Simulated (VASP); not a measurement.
Wanted: the native input for a VASP 6.6.1 run.

| Item | Value |
| --- | --- |
| Task | electric field gradients |
| Functional | PBEsol |
| Potentials or basis | VASP PAW PBE potentials, release 64 (Ta_pv, Rh_pv) |
| Cutoff | 520 eV |
| k mesh | 9 × 9 × 9 |
| Occupations | fermi-dirac, width 0.05 eV |
| Spin | no spin polarisation |
| Dipole correction | no |
| Further INCAR settings | ALGO = Normal; EDIFF = 1e-08; NBANDS = 36 |

The structure of TaRh3 lies in POSCAR:

```
TaRh3
1.0
    3.8697835100      0.0000000000      0.0000000000
    0.0000000000      3.8697835100      0.0000000000
    0.0000000000      0.0000000000      3.8697835100
Ta Rh
1 3
Direct
    0.0000000000      0.0000000000      0.0000000000
    0.0000000000      0.5000000000      0.5000000000
    0.5000000000      0.5000000000      0.0000000000
    0.5000000000      0.0000000000      0.5000000000
```

The cell comes from a database or a generator and needn't be the stable form of this composition.

These files were run (other wordings do the same):

INCAR

```
SYSTEM = TaRh3
PREC = Accurate ; ENCUT = 520
EDIFF = 1E-8 ; ISMEAR = -1
SIGMA = 0.05 ; LREAL = .FALSE.
LASPH = .TRUE. ; NELM = 100
ALGO = Normal ; ISIF = 2
LWAVE = .FALSE. ; LCHARG = .FALSE.
GGA = PS ; LEFG = .TRUE.
NBANDS = 36
```

KPOINTS

```
Automatic mesh
0
G
  9 9 9
  0 0 0
```

Potentials or basis: VASP PAW PBE potentials, release 64 (Ta_pv, Rh_pv).

The run is started by

```console
$ cat potpaw_PBE.64/Ta_pv/POTCAR potpaw_PBE.64/Rh_pv/POTCAR > POTCAR
$ mpirun -np 1 vasp_std > vasp.out
```

It gave:

```yaml
Pressure: -5.0 GPa
Band_gap_on_the_k_mesh: none (metal or under the smearing width)
```

Caveat: the PAW data sets were made with another functional, which shifts forces and pressure a little.

Run time: 38 s on 1 thread of AMD EPYC 9R45 (Zen 5), on a shared host, peak memory 0.17 GiB.
